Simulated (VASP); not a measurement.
# Eu (Fm-3m) in VASP: single point with r2SCAN+U

Aim: the single point of Eu with r2SCAN+U.

Everything below comes from runs of VASP 6.6.1. Logs are shortened: lines on timing, memory, paths and dates and some standing lists are left out, and cuts for length are marked.

## 1. The structure

It takes space group Fm-3m (No. 225, cubic). Conventional cell: a = 5.579 Å, b = 5.579 Å, c = 5.579 Å, α = 90.00°, β = 90.00°, γ = 90.00°. Eu (site symmetry m-3m) is surrounded by 12 Eu at 3.94 Å.

This isn't the form of Eu at room conditions, which is bcc.

## 2. Single point, r2SCAN+U, collinear spin, typed start

The input, POSCAR:

```
Eu
1.0
    0.0000000000      2.7893026914      2.7893026914
    2.7893026914      0.0000000000      2.7893026914
    2.7893026914      2.7893026914      0.0000000000
Eu
1
Direct
    0.0000000000      0.0000000000      0.0000000000
```

The input, INCAR.step1:

```
SYSTEM = Eu
PREC = Accurate ; ENCUT = 520
ISMEAR = -1 ; SIGMA = 0.05
LREAL = .FALSE. ; LASPH = .TRUE.
NELM = 150 ; ISPIN = 2
MAGMOM = 7 ; LMAXMIX = 6
LDAU = .TRUE. ; LDAUTYPE = 2
LDAUL = 3 ; LDAUU = 3
LDAUJ = 0 ; NBANDS = 18
GGA = PE ; ALGO = Normal
EDIFF = 1E-4 ; LWAVE = .TRUE.
LCHARG = .FALSE.
```

The input, INCAR.step2:

```
SYSTEM = Eu
PREC = Accurate ; ENCUT = 520
EDIFF = 1E-6 ; ISMEAR = -1
SIGMA = 0.05 ; LREAL = .FALSE.
LASPH = .TRUE. ; NELM = 150
ALGO = Normal ; ISIF = 2
LWAVE = .FALSE. ; LCHARG = .TRUE.
ISPIN = 2 ; MAGMOM = 7
LORBIT = 11 ; LMAXMIX = 6
LDAU = .TRUE. ; LDAUTYPE = 2
LDAUL = 3 ; LDAUU = 3
LDAUJ = 0 ; LDAUPRINT = 1
METAGGA = R2SCAN ; LMIXTAU = .TRUE.
LELF = .TRUE. ; LVHAR = .TRUE.
NBANDS = 18 ; ISTART = 1
```

The input, KPOINTS:

```
Automatic mesh
0
G
  10 10 10
  0 0 0
```

Potentials or basis: VASP PAW PBE potentials, release 64 (Eu).

The run is started by

```console
> cat potpaw_PBE.64/Eu/POTCAR > POTCAR
> cp INCAR.step1 INCAR
> mpirun -np 1 vasp_std > vasp.out
> cp INCAR.step2 INCAR
> mpirun -np 1 vasp_std > vasp.out
```

OUTCAR:

```text
SYSTEM = Eu
   PREC = Accurate
   ENCUT = 520
   EDIFF = 1E-6
   ISMEAR = -1
   LREAL = .FALSE.
   LASPH = .TRUE.
   NELM = 150
   ISIF = 2
   ISPIN = 2
   LORBIT = 11
   METAGGA = R2SCAN
   ISTART = 1

 ion  position               nearest neighbor table
   1  0.000  0.000  0.000-

  LATTYP: Found a face centered cubic cell.
 ALAT       =     5.5786053828

  Lattice vectors:

 A1 = (   0.0000000000,   2.7893026914,   2.7893026914)
 A2 = (   2.7893026914,   0.0000000000,   2.7893026914)
 A3 = (   2.7893026914,   2.7893026914,   0.0000000000)

Analysis of symmetry for initial positions (statically):
=====================================================================
 Subroutine PRICEL returns:
 Original cell was already a primitive cell.

 Routine SETGRP: Setting up the symmetry group for a
 face centered cubic supercell.

 Subroutine GETGRP returns: Found 48 space group operations
 (whereof 48 operations were pure point group operations)
 out of a pool of 48 trial point group operations.

The static configuration has the point symmetry O_h .

Analysis of symmetry for dynamics (positions and initial velocities):
=====================================================================
 Subroutine PRICEL returns:
 Original cell was already a primitive cell.

 Routine SETGRP: Setting up the symmetry group for a
 face centered cubic supercell.

 Subroutine GETGRP returns: Found 48 space group operations
 (whereof 48 operations were pure point group operations)
 out of a pool of 48 trial point group operations.

The dynamic configuration has the point symmetry O_h .

Analysis of structural, dynamic, and magnetic symmetry:
=====================================================================
 Subroutine PRICEL returns:
 Original cell was already a primitive cell.

 Routine SETGRP: Setting up the symmetry group for a
 face centered cubic supercell.

 Subroutine GETGRP returns: Found 48 space group operations
 (whereof 48 operations were pure point group operations)
 out of a pool of 48 trial point group operations.

The overall configuration has the point symmetry O_h .

 Subroutine INISYM returns: Found 48 space group operations
 (whereof 48 operations are pure point group operations),
 and found     1 'primitive' translations

----------------------------------------------------------------------------------------

                                     Primitive cell

  volume of cell :      43.4027

  direct lattice vectors                    reciprocal lattice vectors
     0.000000000  2.789302691  2.789302691    -0.179256271  0.179256271  0.179256271
     2.789302691  0.000000000  2.789302691     0.179256271 -0.179256271  0.179256271
     2.789302691  2.789302691  0.000000000     0.179256271  0.179256271 -0.179256271

  length of vectors
     3.944669696  3.944669696  3.944669696     0.310480969  0.310480969  0.310480969

  position of ions in fractional coordinates (direct lattice)
     0.000000000  0.000000000  0.000000000

  ion indices of the primitive-cell ions
   primitive index   ion index
[... 98 lines left out ...]
 LDA+U is selected, type is set to LDAUTYPE =  2
   angular momentum for each species LDAUL =     3
   U (eV)           for each species LDAUU =   3.0
   J (eV)           for each species LDAUJ =   0.0
   METAGGA = R2SCAN    functional components
   LHFCALC =     F    Hartree Fock is set to
   AEXX    =    0.0000 exact exchange contribution
   IVDW    =     0    specifies the selected vdW correction
   LEPSILON=     F    determine dielectric tensor
   LRPA    =     F    only Hartree local field effects (RPA)
 spin polarized calculation
  energy-cutoff  :      520.00
  volume of cell :       43.40
 maximum number of plane-waves:      1211
 NGX is ok and might be reduce to    30
   NGX = 15   NGY = 15   NGZ = 15

atom =   1  type =  1  l = 3

 onsite density matrix

spin component  1

  0.9702 -0.0000 -0.0037  0.0000  0.0000 -0.0000 -0.0000
 -0.0000  0.9475 -0.0000 -0.0000  0.0000 -0.0000  0.0000
 -0.0037 -0.0000  0.9721 -0.0000  0.0000 -0.0000 -0.0000
  0.0000 -0.0000 -0.0000  0.9673 -0.0000 -0.0000 -0.0000
  0.0000  0.0000  0.0000 -0.0000  0.9721  0.0000  0.0037
 -0.0000 -0.0000 -0.0000 -0.0000  0.0000  0.9750  0.0000
 -0.0000  0.0000 -0.0000 -0.0000  0.0037  0.0000  0.9702

spin component  2

  0.0001 -0.0000 -0.0000 -0.0000 -0.0000  0.0000  0.0000
 -0.0000  0.0000  0.0000  0.0000 -0.0000 -0.0000 -0.0000
 -0.0000  0.0000  0.0001 -0.0000 -0.0000  0.0000  0.0000
 -0.0000  0.0000 -0.0000  0.0000 -0.0000 -0.0000  0.0000
 -0.0000 -0.0000 -0.0000 -0.0000  0.0001 -0.0000  0.0000
  0.0000 -0.0000  0.0000 -0.0000 -0.0000  0.0001 -0.0000
  0.0000 -0.0000  0.0000  0.0000  0.0000 -0.0000  0.0001

 occupancies and eigenvectors

  o =  0.0000  v =  0.0000  0.0000  0.0000  0.0000  0.0000  0.0000  0.0000  0.0000  1.0000 -0.0000 -0.0000  0.0000  0.0000  0.0000      0.0000  0.0000  0.0000  0.0000  0.0000  0.0000  0.0000  0.0000  0.0000  0.0000  0.0000  0.0000  0.0000  0.0000
  o =  0.0000  v =  0.0000  0.0000  0.0000  0.0000  0.0000  0.0000  0.0000 -0.7906 -0.0000 -0.6124 -0.0018 -0.0021  0.0000  0.0027      0.0000  0.0000  0.0000  0.0000  0.0000  0.0000  0.0000  0.0000  0.0000  0.0000  0.0000  0.0000  0.0000  0.0000
  o =  0.0000  v =  0.0000  0.0000  0.0000  0.0000  0.0000  0.0000  0.0000 -0.0015  0.0000 -0.0011  0.9998  0.0110  0.0000 -0.0142      0.0000  0.0000  0.0000  0.0000  0.0000  0.0000  0.0000  0.0000  0.0000  0.0000  0.0000  0.0000  0.0000  0.0000
  o =  0.0000  v =  0.0000  0.0000  0.0000  0.0000  0.0000  0.0000  0.0000  0.0027  0.0000  0.0021  0.0180 -0.6123  0.0000  0.7904      0.0000  0.0000  0.0000  0.0000  0.0000  0.0000  0.0000  0.0000  0.0000  0.0000  0.0000  0.0000  0.0000  0.0000
  o =  0.0001  v =  0.0000  0.0000  0.0000  0.0000  0.0000  0.0000  0.0000  0.0011 -0.0000 -0.0015 -0.0000  0.0004  1.0000  0.0003      0.0000  0.0000  0.0000  0.0000  0.0000  0.0000  0.0000  0.0000  0.0000  0.0000  0.0000  0.0000  0.0000  0.0000
  o =  0.0001  v =  0.0000  0.0000  0.0000  0.0000  0.0000  0.0000  0.0000  0.6124 -0.0000 -0.7906 -0.0000 -0.0022 -0.0019 -0.0017      0.0000  0.0000  0.0000  0.0000  0.0000  0.0000  0.0000  0.0000  0.0000  0.0000  0.0000  0.0000  0.0000  0.0000
  o =  0.0001  v =  0.0000  0.0000  0.0000  0.0000  0.0000  0.0000  0.0000  0.0017 -0.0000 -0.0022 -0.0000  0.7906 -0.0005  0.6124      0.0000  0.0000  0.0000  0.0000  0.0000  0.0000  0.0000  0.0000  0.0000  0.0000  0.0000  0.0000  0.0000  0.0000
  o =  0.9475  v = -0.0000 -1.0000 -0.0000 -0.0000 -0.0000  0.0000  0.0000  0.0000  0.0000  0.0000  0.0000  0.0000  0.0000  0.0000      0.0000  0.0000  0.0000  0.0000  0.0000  0.0000  0.0000  0.0000  0.0000  0.0000  0.0000  0.0000  0.0000  0.0000
  o =  0.9673  v = -0.0020  0.0000 -0.0015  0.9419 -0.2057 -0.0000  0.2656  0.0000  0.0000  0.0000  0.0000  0.0000  0.0000  0.0000      0.0000  0.0000  0.0000  0.0000  0.0000  0.0000  0.0000  0.0000  0.0000  0.0000  0.0000  0.0000  0.0000  0.0000
  o =  0.9673  v =  0.7906 -0.0000  0.6124  0.0013 -0.0023  0.0000  0.0030  0.0000  0.0000  0.0000  0.0000  0.0000  0.0000  0.0000      0.0000  0.0000  0.0000  0.0000  0.0000  0.0000  0.0000  0.0000  0.0000  0.0000  0.0000  0.0000  0.0000  0.0000
  o =  0.9673  v = -0.0025  0.0000 -0.0019 -0.3359 -0.5768 -0.0000  0.7446  0.0000  0.0000  0.0000  0.0000  0.0000  0.0000  0.0000      0.0000  0.0000  0.0000  0.0000  0.0000  0.0000  0.0000  0.0000  0.0000  0.0000  0.0000  0.0000  0.0000  0.0000
  o =  0.9750  v =  0.6124  0.0000 -0.7906  0.0000 -0.0002 -0.0032 -0.0001  0.0000  0.0000  0.0000  0.0000  0.0000  0.0000  0.0000      0.0000  0.0000  0.0000  0.0000  0.0000  0.0000  0.0000  0.0000  0.0000  0.0000  0.0000  0.0000  0.0000  0.0000
  o =  0.9750  v =  0.0019  0.0000 -0.0024 -0.0000  0.3082  0.9209  0.2387  0.0000  0.0000  0.0000  0.0000  0.0000  0.0000  0.0000      0.0000  0.0000  0.0000  0.0000  0.0000  0.0000  0.0000  0.0000  0.0000  0.0000  0.0000  0.0000  0.0000  0.0000
  o =  0.9750  v =  0.0006  0.0000 -0.0008  0.0000 -0.7280  0.3898 -0.5639  0.0000  0.0000  0.0000  0.0000  0.0000  0.0000  0.0000      0.0000  0.0000  0.0000  0.0000  0.0000  0.0000  0.0000  0.0000  0.0000  0.0000  0.0000  0.0000  0.0000  0.0000

 number of electron      17.0000004 magnetization       7.6972581

 Free energy of the ion-electron system (eV)
  ---------------------------------------------------
  ext. energy  EPLUGINS =         0.00000000
  ---------------------------------------------------
  free energy    TOTEN  =       -39.28890624 eV

  energy without entropy =      -39.27674720  energy(sigma->0) =      -39.28282672

 E-fermi :   1.9356     XC(G=0):  -9.1254

 val. band max:        1.8931722616   @ k =   0.5000   0.3000   0.0000
 cond. band min:       1.9407805947   @ k =  -0.4000   0.2000   0.0000
 fundamental gap:      0.0476083330
 Fermi energy:         1.9355967555

 spin component 1

 k-point     1 :       0.0000    0.0000    0.0000
  band No.  band energies     occupation
      1     -40.6675      1.00000
      2     -18.7342      1.00000
      3     -18.7342      1.00000
      4     -18.7342      1.00000
      5      -2.7533      1.00000
      6       0.7970      1.00000
[... 1001 lines left out ...]
     17      10.2969      0.00000
     18      12.3997      0.00000

 [... further k-points ...]

------------------------ aborting loop because EDIFF is reached ----------------------------------------

  FORCE on cell =-STRESS in cart. coord.  units (eV):
  Direction    XX          YY          ZZ          XY          YZ          ZX
  --------------------------------------------------------------------------------------
  -------------------------------------------------------------------------------------
  Total        0.1946266      0.1946266      0.1946266      0.0000000      0.0000000     -0.0000000
  in kB        7.1844892      7.1844892      7.1844892      0.0000000      0.0000000     -0.0000000
  external PRESSURE =       7.1844892 kB  Pullay stress =       0.0000000 kB

 VOLUME and BASIS-vectors are now :
 -----------------------------------------------------------------------------
  energy-cutoff  :      520.00
  volume of cell :       43.40
      direct lattice vectors                 reciprocal lattice vectors
     0.000000000  2.789302691  2.789302691    -0.179256271  0.179256271  0.179256271
     2.789302691  0.000000000  2.789302691     0.179256271 -0.179256271  0.179256271
     2.789302691  2.789302691  0.000000000     0.179256271  0.179256271 -0.179256271

 POSITION                                       TOTAL-FORCE (eV/Angst)
 -----------------------------------------------------------------------------------
      0.00000      0.00000      0.00000         0.000000      0.000000     -0.000000
 -----------------------------------------------------------------------------------
    total drift:                               -0.000000     -0.000000      0.000000

  FREE ENERGIE OF THE ION-ELECTRON SYSTEM (eV)
  ---------------------------------------------------
  free  energy   TOTEN  =       -39.2889062436 eV

  energy  without entropy=      -39.2767471953  energy(sigma->0) =      -39.28282672

 total charge

# of ion       s       p       d       f       tot
--------------------------------------------------
    1        2.083   5.771   0.259   6.768  14.882

 magnetization (x)

# of ion       s       p       d       f       tot
--------------------------------------------------
    1       -0.007  -0.163   0.173   6.767   6.770
```

Run time: 4.5 min. Hardware: 1 thread of Intel Xeon Platinum 8488C (Sapphire Rapids), shared host; peak memory 0.25 GiB.

Results:

- Free energy: -39.2889 eV
- Pressure: 0.7 GPa
- Band gap on the k mesh: none (metal or under the smearing width)
- Net moment: 7.70 μB per cell
- Site moments: Eu +6.77 μB
- Valence electrons inside the program's atomic spheres: Eu 14.88

Levels at points of the mesh, in eV from the Fermi level:
Spin up:
```csv
k point,band 9,band 10,band 11,band 12,band 13,band 14,band 15,band 16
"(0.00, 0.00, 0.00)",-1.10,-1.02,-1.02,-1.02,2.10,2.10,2.10,4.09
"(0.50, 0.00, 0.00)",-1.01,-1.00,-0.99,-0.99,0.32,1.91,1.91,5.46
"(0.50, 0.50, 0.00)",-1.09,-1.01,-1.01,-0.92,-0.60,1.62,5.50,5.85
```
Spin down:
```csv
k point,band 3,band 4,band 5,band 6,band 7,band 8
"(0.00, 0.00, 0.00)",-17.92,-17.92,-3.23,3.50,3.50,3.50
"(0.50, 0.00, 0.00)",-17.99,-17.99,-0.37,1.64,3.23,3.23
"(0.50, 0.50, 0.00)",-18.12,-18.12,-0.48,0.90,3.28,6.98
```

Eigenvalues of the final occupation matrices:
```csv
site,spin,trace,eigenvalues
site 1 f,1,6.77,0.95 0.97 0.97 0.97 0.97 0.97 0.97
site 1 f,2,0.00,0.00 0.00 0.00 0.00 0.00 0.00 0.00
```

Caveat: the PAW data sets were made with another functional, which shifts forces and pressure a little; spin-orbit coupling is left out, which moves the levels of the heavy elements.
